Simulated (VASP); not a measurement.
## SiNi3: pressure against volume scale, fitted and tested on a withheld row

System: SiNi3, 1 Si and 3 Ni in the cell, space group Pm-3m. From the study “A VASP study of SiNi3 (LDA): structure first, properties next”.

Method: LDA, zero-moment start; plane waves and PAW (Si, Ni) (VASP 6.6.1). Settings shared by all rows: PAW datasets (Si, Ni), PAW release LDA 64, 8×8×8 k-mesh, ENCUT 400 eV, ISMEAR 1, SIGMA 0.2 eV. At LDA the magnetic starts gave no state below the non-magnetic one; other levels were not tested for magnetism. No search among competing phases was made, and a listed structure need not be the one stable at ambient conditions. All values are for a static lattice at zero temperature.

The table, with one value held back:

```tsv
volume scale	pressure (GPa)
0.94	18.49
0.96	11.57
0.98	5.40
1	?
1.02	-4.95
1.04	-9.32
1.06	-13.19
```

Q: Fit the rows given and predict the pressure at volume scale = 1.

**Law.** The bulk modulus is B = −dP/d ln V, and it changes with volume, so the pressure is fitted as a parabola in u = ln(V/1). In symbols, P = c0 + c1 u + c2 u², with pressure in GPa.

**Fit.** Least squares on 6 rows gives c0 = -0.082568, c1 = -260.801 and c2 = 626.323.

```tsv
volume scale	u	computed	fit	computed − fit
0.94	-0.061875	18.49	18.453	0.037
0.96	-0.040822	11.57	11.608	-0.038
0.98	-0.020203	5.40	5.442	-0.042
1.02	0.019803	-4.95	-5.002	0.052
1.04	0.039221	-9.32	-9.348	0.028
1.06	0.058269	-13.19	-13.153	-0.037
```

At V = 1, where u = 0, the slope gives B = −dP/d ln V = 261 GPa. The fit crosses zero pressure at u = -3.2e-4, V = 0.9997.

**Prediction.** At volume scale = 1, u = 0, so the law predicts -0.083 GPa. The computed value is -0.08 GPa, within one unit of its last digit of the prediction. The row lies between fitted rows, so this is an interpolation. The miss is of the size of the rounding of the printed values.

Wall times in the study that this comes from, which may hold more runs than are used here (VASP, SCF, LDA, spin-polarised, SiNi3, 4 atoms, k-mesh 8×8×8, cutoff 400 eV): 7 runs, 8.4 to 11 s each, on 8 MPI ranks of AMD EPYC 7R43 (Zen 3), shared host.

[Lines on the potential files, build, host, timing and source positions are cut from VASP's logs without a mark.]

[Logs are printed without paths, hosts, clocks, repeated set-up lines and the standing remarks that a program may print on its own settings, such as how far it seeks lower states.]

[Hosts, paths, dates, database ids (printed as entryN), source tags and the programs' standing remarks are cut or masked in the printed files.]

[A measured line is paired with the nearest computed mode of its activity, which favours agreement.]

[In band tables of VASP the shares of atoms and orbitals are scaled to a sum of 1 inside the atoms' spheres.]
